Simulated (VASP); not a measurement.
# BaB2Rh2 (I4/mmm) in VASP: single point with r2SCAN

Aim: the single point of BaB2Rh2 with r2SCAN.

Program: VASP 6.6.1. These are calculated values, not measurements. Logs are shortened: lines on timing, memory, paths and dates and some standing lists are left out, and cuts for length are marked.

**1. The cell of the first run**

It takes space group I4/mmm (No. 139, tetragonal). The conventional cell has a = 3.915 Å, b = 3.915 Å, c = 11.250 Å, α = 90.00°, β = 90.00°, γ = 90.00°. Within 4.5 Å of Ba (site symmetry 4/mmm) lie 8 Rh at 3.43 Å and 10 B at 3.44 to 3.59 Å and 4 Ba at 3.92 Å. B (site symmetry 4mm) has 4 Rh at 2.11 Å within 2.8 Å. Rh (site symmetry -4m2) has 4 B at 2.11 Å and 4 Rh at 2.77 Å within 2.8 Å.

**2. Single point, r2SCAN**

The input, POSCAR:

```
BaB2Rh2
1.0
   -1.9575000000      1.9575000000      5.6250000000
    1.9575000000     -1.9575000000      5.6250000000
    1.9575000000      1.9575000000     -5.6250000000
Ba B Rh
1 2 2
Direct
    0.0000000000      0.0000000000      0.0000000000
    0.3190000000      0.3190000000      0.0000000000
    0.6810000000      0.6810000000      0.0000000000
    0.7500000000      0.2500000000      0.5000000000
    0.2500000000      0.7500000000      0.5000000000
```

The input, INCAR.step1:

```
SYSTEM = BaB2Rh2
  ALGO = Normal
  EDIFF = 1E-4
  ENCUT = 520
  GGA = PE
  ISMEAR = 0
  LASPH = .True.
  LCHARG = .False.
  LREAL = .False.
  LWAVE = .True.
  NBANDS = 31
  NELM = 100
  PREC = Accurate
  SIGMA = 0.1
```

The input, INCAR.step2:

```
SYSTEM = BaB2Rh2
  ALGO = Normal
  EDIFF = 1E-7
  ENCUT = 520
  ISIF = 2
  ISMEAR = 0
  ISTART = 1
  LASPH = .True.
  LCHARG = .False.
  LMIXTAU = .True.
  LREAL = .False.
  LWAVE = .False.
  METAGGA = R2SCAN
  NBANDS = 31
  NELM = 100
  PREC = Accurate
  SIGMA = 0.1
```

The input, KPOINTS:

```
k-points
0
Gamma
  6 6 6
  0 0 0
```

Potentials or basis: VASP PAW PBE potentials, release 64 (Ba_sv, B, Rh_pv).

Run with:

```console
cat potpaw_PBE.64/Ba_sv/POTCAR potpaw_PBE.64/B/POTCAR potpaw_PBE.64/Rh_pv/POTCAR > POTCAR
cp INCAR.step1 INCAR
mpirun -np 1 vasp_std > vasp.out
cp INCAR.step2 INCAR
mpirun -np 1 vasp_std > vasp.out
```

OUTCAR:

```text
SYSTEM = BaB2Rh2
   EDIFF = 1E-7
   ENCUT = 520
   ISIF = 2
   ISMEAR = 0
   ISTART = 1
   LASPH = .True.
   LREAL = .False.
   METAGGA = R2SCAN
   NELM = 100
   PREC = Accurate

 ion  position               nearest neighbor table
   1  0.000  0.000  0.000-   4 3.43   5 3.43   4 3.43   5 3.43   4 3.43   5 3.43   4 3.43   5 3.43
                             3 3.44   3 3.44   2 3.44   2 3.44   3 3.44   2 3.44   3 3.44   2 3.44
   2  0.319  0.319  0.000-   4 2.11   5 2.11   5 2.11   4 2.11   1 3.44   1 3.44   1 3.44   1 3.44

   3  0.681  0.681  0.000-   5 2.11   4 2.11   4 2.11   5 2.11   1 3.44   1 3.44   1 3.44   1 3.44

   4  0.750  0.250  0.500-   2 2.11   3 2.11   2 2.11   3 2.11   5 2.77   5 2.77   5 2.77   5 2.77
                             1 3.43   1 3.43   1 3.43   1 3.43
   5  0.250  0.750  0.500-   2 2.11   3 2.11   2 2.11   3 2.11   4 2.77   4 2.77   4 2.77   4 2.77
                             1 3.43   1 3.43   1 3.43   1 3.43

  LATTYP: Found a body centered tetragonal cell.
 ALAT       =     3.9150000000
 C/A-ratio  =     2.8735632184

  Lattice vectors:

 A1 = (  -1.9575000000,   1.9575000000,   5.6250000000)
 A2 = (   1.9575000000,  -1.9575000000,   5.6250000000)
 A3 = (   1.9575000000,   1.9575000000,  -5.6250000000)

Analysis of symmetry for initial positions (statically):
=====================================================================
 Subroutine PRICEL returns:
 Original cell was already a primitive cell.

 Routine SETGRP: Setting up the symmetry group for a
 body centered tetragonal supercell.

 Subroutine GETGRP returns: Found 16 space group operations
 (whereof 16 operations were pure point group operations)
 out of a pool of 16 trial point group operations.

The static configuration has the point symmetry D_4h.

Analysis of symmetry for dynamics (positions and initial velocities):
=====================================================================
 Subroutine PRICEL returns:
 Original cell was already a primitive cell.

 Routine SETGRP: Setting up the symmetry group for a
 body centered tetragonal supercell.

 Subroutine GETGRP returns: Found 16 space group operations
 (whereof 16 operations were pure point group operations)
 out of a pool of 16 trial point group operations.

The dynamic configuration has the point symmetry D_4h.

 Subroutine INISYM returns: Found 16 space group operations
 (whereof 16 operations are pure point group operations),
 and found     1 'primitive' translations

----------------------------------------------------------------------------------------

                                     Primitive cell

  volume of cell :      86.2156

  direct lattice vectors                    reciprocal lattice vectors
    -1.957500000  1.957500000  5.625000000     0.000000000  0.255427842  0.088888889
     1.957500000 -1.957500000  5.625000000     0.255427842  0.000000000  0.088888889
     1.957500000  1.957500000 -5.625000000     0.255427842  0.255427842  0.000000000

  length of vectors
     6.269309172  6.269309172  6.269309172     0.270452615  0.270452615  0.361229518

  position of ions in fractional coordinates (direct lattice)
     0.000000000  0.000000000  0.000000000
     0.319000000  0.319000000  0.000000000
     0.681000000  0.681000000  0.000000000
     0.750000000  0.250000000  0.500000000
     0.250000000  0.750000000  0.500000000

  ion indices of the primitive-cell ions
   primitive index   ion index
                 1           1
                 2           2
                 3           3
                 4           4
                 5           5

----------------------------------------------------------------------------------------

 KPOINTS: k-points

Automatic generation of k-mesh.
 Grid dimensions read from file:
 generate k-points for:    6    6    6

 Generating k-lattice:

  Cartesian coordinates                     Fractional coordinates (reciprocal lattice)
     0.000000000  0.042571307  0.014814815     0.166666667  0.000000000  0.000000000
     0.042571307  0.000000000  0.014814815     0.000000000  0.166666667  0.000000000
     0.042571307  0.042571307  0.000000000     0.000000000  0.000000000  0.166666667

  Length of vectors
     0.045075436  0.045075436  0.060204920

  Shift w.r.t. Gamma in fractional coordinates (k-lattice)
     0.000000000  0.000000000  0.000000000

 Subroutine IBZKPT returns following result:
 ===========================================

 Found     30 irreducible k-points:

 Following reciprocal coordinates:
            Coordinates               Weight
  0.000000  0.000000  0.000000      1.000000
  0.166667  0.000000  0.000000      8.000000
  0.333333 -0.000000  0.000000      8.000000
  0.500000  0.000000  0.000000      4.000000
  0.166667  0.166667 -0.000000      8.000000
  0.333333  0.166667  0.000000     16.000000
[... 16 lines left out ...]
 -0.333333 -0.333333  0.166667      8.000000
 -0.166667 -0.333333  0.166667      8.000000
 [... further k-points ...]
   k-points           NKPTS =     30   k-points in BZ     NKDIM =     30   number of bands    NBANDS=     31
   number of dos      NEDOS =    301   number of ions     NIONS =      5
   total plane-waves  NPLWV = 110592
   dimension x,y,z NGX =    48 NGY =   48 NGZ =   48
   dimension x,y,z NGXF=    96 NGYF=   96 NGZF=   96
   ions per type =               1   2   2
   NGX,Y,Z   is equivalent  to a cutoff of  12.73, 12.73, 12.73 a.u.
   NGXF,Y,Z  is equivalent  to a cutoff of  25.46, 25.46, 25.46 a.u.
 SYSTEM =  BaB2Rh2
   PREC   = accura    normal or accurate (medium, high low for compatibility)
   ISTART =      1    job   : 0-new  1-cont  2-samecut
   ICHARG =      0    charge: 1-file 2-atom 10-const
   ISPIN  =      1    spin polarized calculation?
   LNONCOLLINEAR =      F non collinear calculations
   LSORBIT =      F    spin-orbit coupling
   LASPH  =      T    aspherical Exc in radial PAW
   ENCUT  =  520.0 eV  38.22 Ry    6.18 a.u.  11.66 11.66 11.66*2*pi/ulx,y,z
   NELM   =    100;   NELMIN=  2; NELMDL=  0     # of ELM steps
   EDIFF  = 0.1E-06   stopping-criterion for ELM
   LREAL  =      F    real-space projection
   EDIFFG = 0.1E-05   stopping-criterion for IOM
   NSW    =      0    number of steps for IOM
   IBRION =     -1    ionic relax: 0-MD 1-quasi-New 2-CG
   NFREE  =      0    steps in history (QN), initial steepest desc. (CG)
   ISIF   =      2    stress and relaxation
   ISYM   =      2    0-nonsym 1-usesym 2-fastsym
   POTIM  = 0.5000    time-step for ionic-motion
   TEBEG  =    0.0;   TEEND  =   0.0 temperature during run
   PSTRESS=    0.0 pullay stress
   NELECT =      46.0000    total number of electrons
   NUPDOWN=      -1.0000    fix difference up-down
   EMIN   =  10.00;   EMAX   =-10.00  energy-range for DOS
   EFERMI =   0.00;   METHOD = LEGACY
   ISMEAR =     0;   SIGMA  =   0.10  broadening in eV -4-tet -1-fermi 0-gaus
   EFERMI_NEDOS =   21; number of points for ismear=-14 and -15
   IALGO  =     38    algorithm
   IMIX   =      4    mixing-type and parameters
     AMIX     =   0.40;   BMIX     =  1.00
     AMIX_MAG =   1.60;   BMIX_MAG =  1.00
  volume/ion in A,a.u.               =      17.24       116.36
  Fermi-wavevector in a.u.,A,eV,Ry     =   1.327798  2.509175 23.987727  1.763048
  Thomas-Fermi vector in A             =   2.457084
   LORBIT       =      0    0 simple, 1 ext, 2 COOP (PROOUT), +10 PAW based schemes
   METAGGA = R2SCAN    functional components
   LHFCALC =     F    Hartree Fock is set to
   AEXX    =    0.0000 exact exchange contribution
   IVDW    =     0    specifies the selected vdW correction
   LEPSILON=     F    determine dielectric tensor
   LRPA    =     F    only Hartree local field effects (RPA)
 non-spin polarized calculation
 Gauss-broadening in eV      SIGMA  =   0.10
  energy-cutoff  :      520.00
  volume of cell :       86.22
 maximum number of plane-waves:      2357
 NGX is ok and might be reduce to    48
   NGX = 23   NGY = 23   NGZ = 23

 number of electron      45.9999997 magnetization

 Free energy of the ion-electron system (eV)
  ---------------------------------------------------
  ext. energy  EPLUGINS =         0.00000000
  ---------------------------------------------------
  free energy    TOTEN  =       -92.20176608 eV

  energy without entropy =      -92.19796491  energy(sigma->0) =      -92.19986550

 E-fermi :   6.2741     XC(G=0): -11.6322

 val. band max:        6.2394237264   @ k =  -0.1667  -0.1667   0.1667
 cond. band min:       6.2876490644   @ k =   0.0000   0.0000   0.0000
 fundamental gap:      0.0482253380
 Fermi energy:         6.2740645373

 k-point     1 :       0.0000    0.0000    0.0000
  band No.  band energies     occupation
      1     -42.4056      2.00000
      2     -42.4056      2.00000
      3     -42.1052      2.00000
      4     -42.1052      2.00000
      5     -41.9176      2.00000
      6     -41.8471      2.00000
[... 23 lines left out ...]
     30      12.5143      0.00000
     31      12.6636      0.00000

 k-point     2 :       0.1667    0.0000    0.0000
  band No.  band energies     occupation
      1     -42.3872      2.00000
      2     -42.3857      2.00000
      3     -42.1272      2.00000
      4     -42.1256      2.00000
      5     -41.9129      2.00000
      6     -41.8518      2.00000
[... 23 lines left out ...]
     30      12.1052      0.00000
     31      12.5322      0.00000

 k-point     3 :       0.3333   -0.0000    0.0000
  band No.  band energies     occupation
      1     -42.3357      2.00000
      2     -42.3313      2.00000
      3     -42.1857      2.00000
      4     -42.1811      2.00000
      5     -41.9001      2.00000
      6     -41.8648      2.00000
[... 23 lines left out ...]
     30      11.9054      0.00000
     31      11.9654      0.00000

 k-point     4 :       0.5000    0.0000    0.0000
  band No.  band energies     occupation
      1     -42.2624      2.00000
      2     -42.2624      2.00000
      3     -42.2565      2.00000
      4     -42.2565      2.00000
      5     -41.8825      2.00000
      6     -41.8825      2.00000
[... 635 lines left out ...]
     30      11.3865      0.00000
     31      11.5161      0.00000

 k-point    23 :      -0.3333   -0.3333    0.1667
  band No.  band energies     occupation
      1     -42.4166      2.00000
      2     -42.3230      2.00000
      3     -42.1926      2.00000
      4     -42.0966      2.00000
      5     -41.9089      2.00000
      6     -41.8559      2.00000
[... 23 lines left out ...]
     30      10.9765      0.00000
     31      11.9942      0.00000

 k-point    24 :      -0.1667   -0.3333    0.1667
  band No.  band energies     occupation
      1     -42.3872      2.00000
      2     -42.3857      2.00000
      3     -42.1272      2.00000
      4     -42.1256      2.00000
      5     -41.9129      2.00000
      6     -41.8518      2.00000
[... 23 lines left out ...]
     30      11.7773      0.00000
     31      12.1524      0.00000

 [... further k-points ...]
[... 5 lines left out ...]
  --------------------------------------------------------------------------------------
  -------------------------------------------------------------------------------------
  Total        0.1526865      0.1526865      1.3501237      0.0000000      0.0000000      0.0000000
  in kB        2.8374308      2.8374308     25.0898513      0.0000000      0.0000000      0.0000000
  external PRESSURE =      10.2549043 kB  Pullay stress =       0.0000000 kB

 VOLUME and BASIS-vectors are now :
 -----------------------------------------------------------------------------
  energy-cutoff  :      520.00
  volume of cell :       86.22
      direct lattice vectors                 reciprocal lattice vectors
    -1.957500000  1.957500000  5.625000000     0.000000000  0.255427842  0.088888889
     1.957500000 -1.957500000  5.625000000     0.255427842  0.000000000  0.088888889
     1.957500000  1.957500000 -5.625000000     0.255427842  0.255427842  0.000000000

 POSITION                                       TOTAL-FORCE (eV/Angst)
 -----------------------------------------------------------------------------------
      0.00000      0.00000      0.00000         0.000000      0.000000      0.000000
      0.00000      0.00000      3.58875        -0.000000     -0.000000     -0.043182
      0.00000      0.00000      7.66125        -0.000000     -0.000000      0.043182
     -0.00000      1.95750      2.81250         0.000000      0.000000     -0.000000
      1.95750     -0.00000      2.81250         0.000000      0.000000     -0.000000
 -----------------------------------------------------------------------------------
    total drift:                                0.000000     -0.000000      0.000000

  FREE ENERGIE OF THE ION-ELECTRON SYSTEM (eV)
  ---------------------------------------------------
  free  energy   TOTEN  =       -92.2017660795 eV

  energy  without entropy=      -92.1979649149  energy(sigma->0) =      -92.19986550
```

Wall time 7.4 min (1 thread of Intel Xeon 6975P-C (Granite Rapids), shared host); peak memory 0.39 GiB.

What came out:

```yaml
Free_energy: -92.2018 eV
Pressure: 1.0 GPa
Largest_force: 0.043 eV/Å
Band_gap_on_the_k_mesh: zero (band 23 reaches 6.67 eV, above the bottom of band 24 at 6.05 eV)
```

Forces in eV/Å, atoms in the order of the input:
```
Ba   0.000  0.000  0.000
B    0.000  0.000 -0.043
B    0.000  0.000  0.043
Rh   0.000  0.000  0.000
Rh   0.000  0.000  0.000
```

Stress tensor (GPa, compression positive):
```
0.28 0.00 0.00
0.00 0.28 0.00
0.00 0.00 2.51
```

Caveat: the k points lie up to 0.38 Å⁻¹ apart; the PAW data sets were made with another functional, which shifts forces and pressure a little; spin-orbit coupling is left out, which moves the levels of the heavy elements.
